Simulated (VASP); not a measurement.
BiSb: equation of state with PBE

BiSb:

```
Bi Sb
1.0
     2.22630    1.28535    3.97515
    -2.22630    1.28535    3.97515
     0.00000   -2.57070    3.97515
Bi Sb
1 1
Cartesian
  0.0000 0.0000 2.7663
  0.0000 0.0000 9.1591
```

The cell comes from a database or a generator and needn't be the stable form of this composition.

```
Program             : VASP 6.6.1
Task                : equation of state
Functional          : PBE
Potentials or basis : VASP PAW PBE potentials, release 64 (Bi_d, Sb)
Cutoff              : 520 eV
k mesh              : 7 × 7 × 7
Occupations         : fermi-dirac, width 0.05 eV
Spin                : no spin polarisation
```

```yaml
Equilibrium_volume: 34.66 Å³/atom
Bulk_modulus_at_fixed_shape_and_positions: 46 GPa
Pressure_derivative_of_the_bulk_modulus: 4.6
```

Energy against volume, from the lowest point:
```
volume (Å³/atom)  energy (meV/atom)
          32.078              32.04
          32.761              16.62
          33.443               6.50
          34.126               1.13
          34.808               0.00
          35.491               2.67
          36.173               8.74
```

All runs of the series together: 3.3 min on 1 thread of Intel(R) Xeon(R) Platinum 8559C (Emerald Rapids) (shared host).

Caveat: the cell was scaled at fixed shape and fractional positions, which overstates the stiffness of a crystal with free parameters, most of all of layers and chains.
